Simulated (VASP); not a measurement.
The cell holds one Al (fcc) (111) slab, with vacuum along c, ions free to move until forces fall under 0.03 eV/Å, no reconstruction beyond this cell, dipole correction on.

Input:

```xyz
4
Lattice="2.8159 0.0000 0.0000 -1.4080 2.4387 0.0000 0.0000 0.0000 23.9463" Properties=species:S:1:pos:R:3 pbc="T T T"
Al     0.0000     0.0000     8.4598
Al     1.4080     0.8129    10.8032
Al     0.0000     1.6258    13.1431
Al     0.0000     0.0000    15.4865
```

All values below come from r2SCAN meta-GGA, VASP's PBE PAW potentials (set 64) (plane waves; VASP). Numerical set-up: 400 eV cut-off, 11×11×1 Γ-centred mesh, first-order Methfessel-Paxton smearing of 0.10 eV, potentials Al.

Slab and bulk use different k-meshes, so the surface energy is good to a few per cent at best.

The surface energy is 60 meV/Å^2. The work function is 4.15 eV and the band gap (on the k-mesh) is none (metal, semimetal or under 0.01 eV).

Measured: work function 4.32 eV (computed value off by -0.17 eV), as given by Richard Tran et al., Surface Science (2019), arXiv:1902.07811.

The cell is a thin slab with vacuum, built from Al (fcc): (111) face.
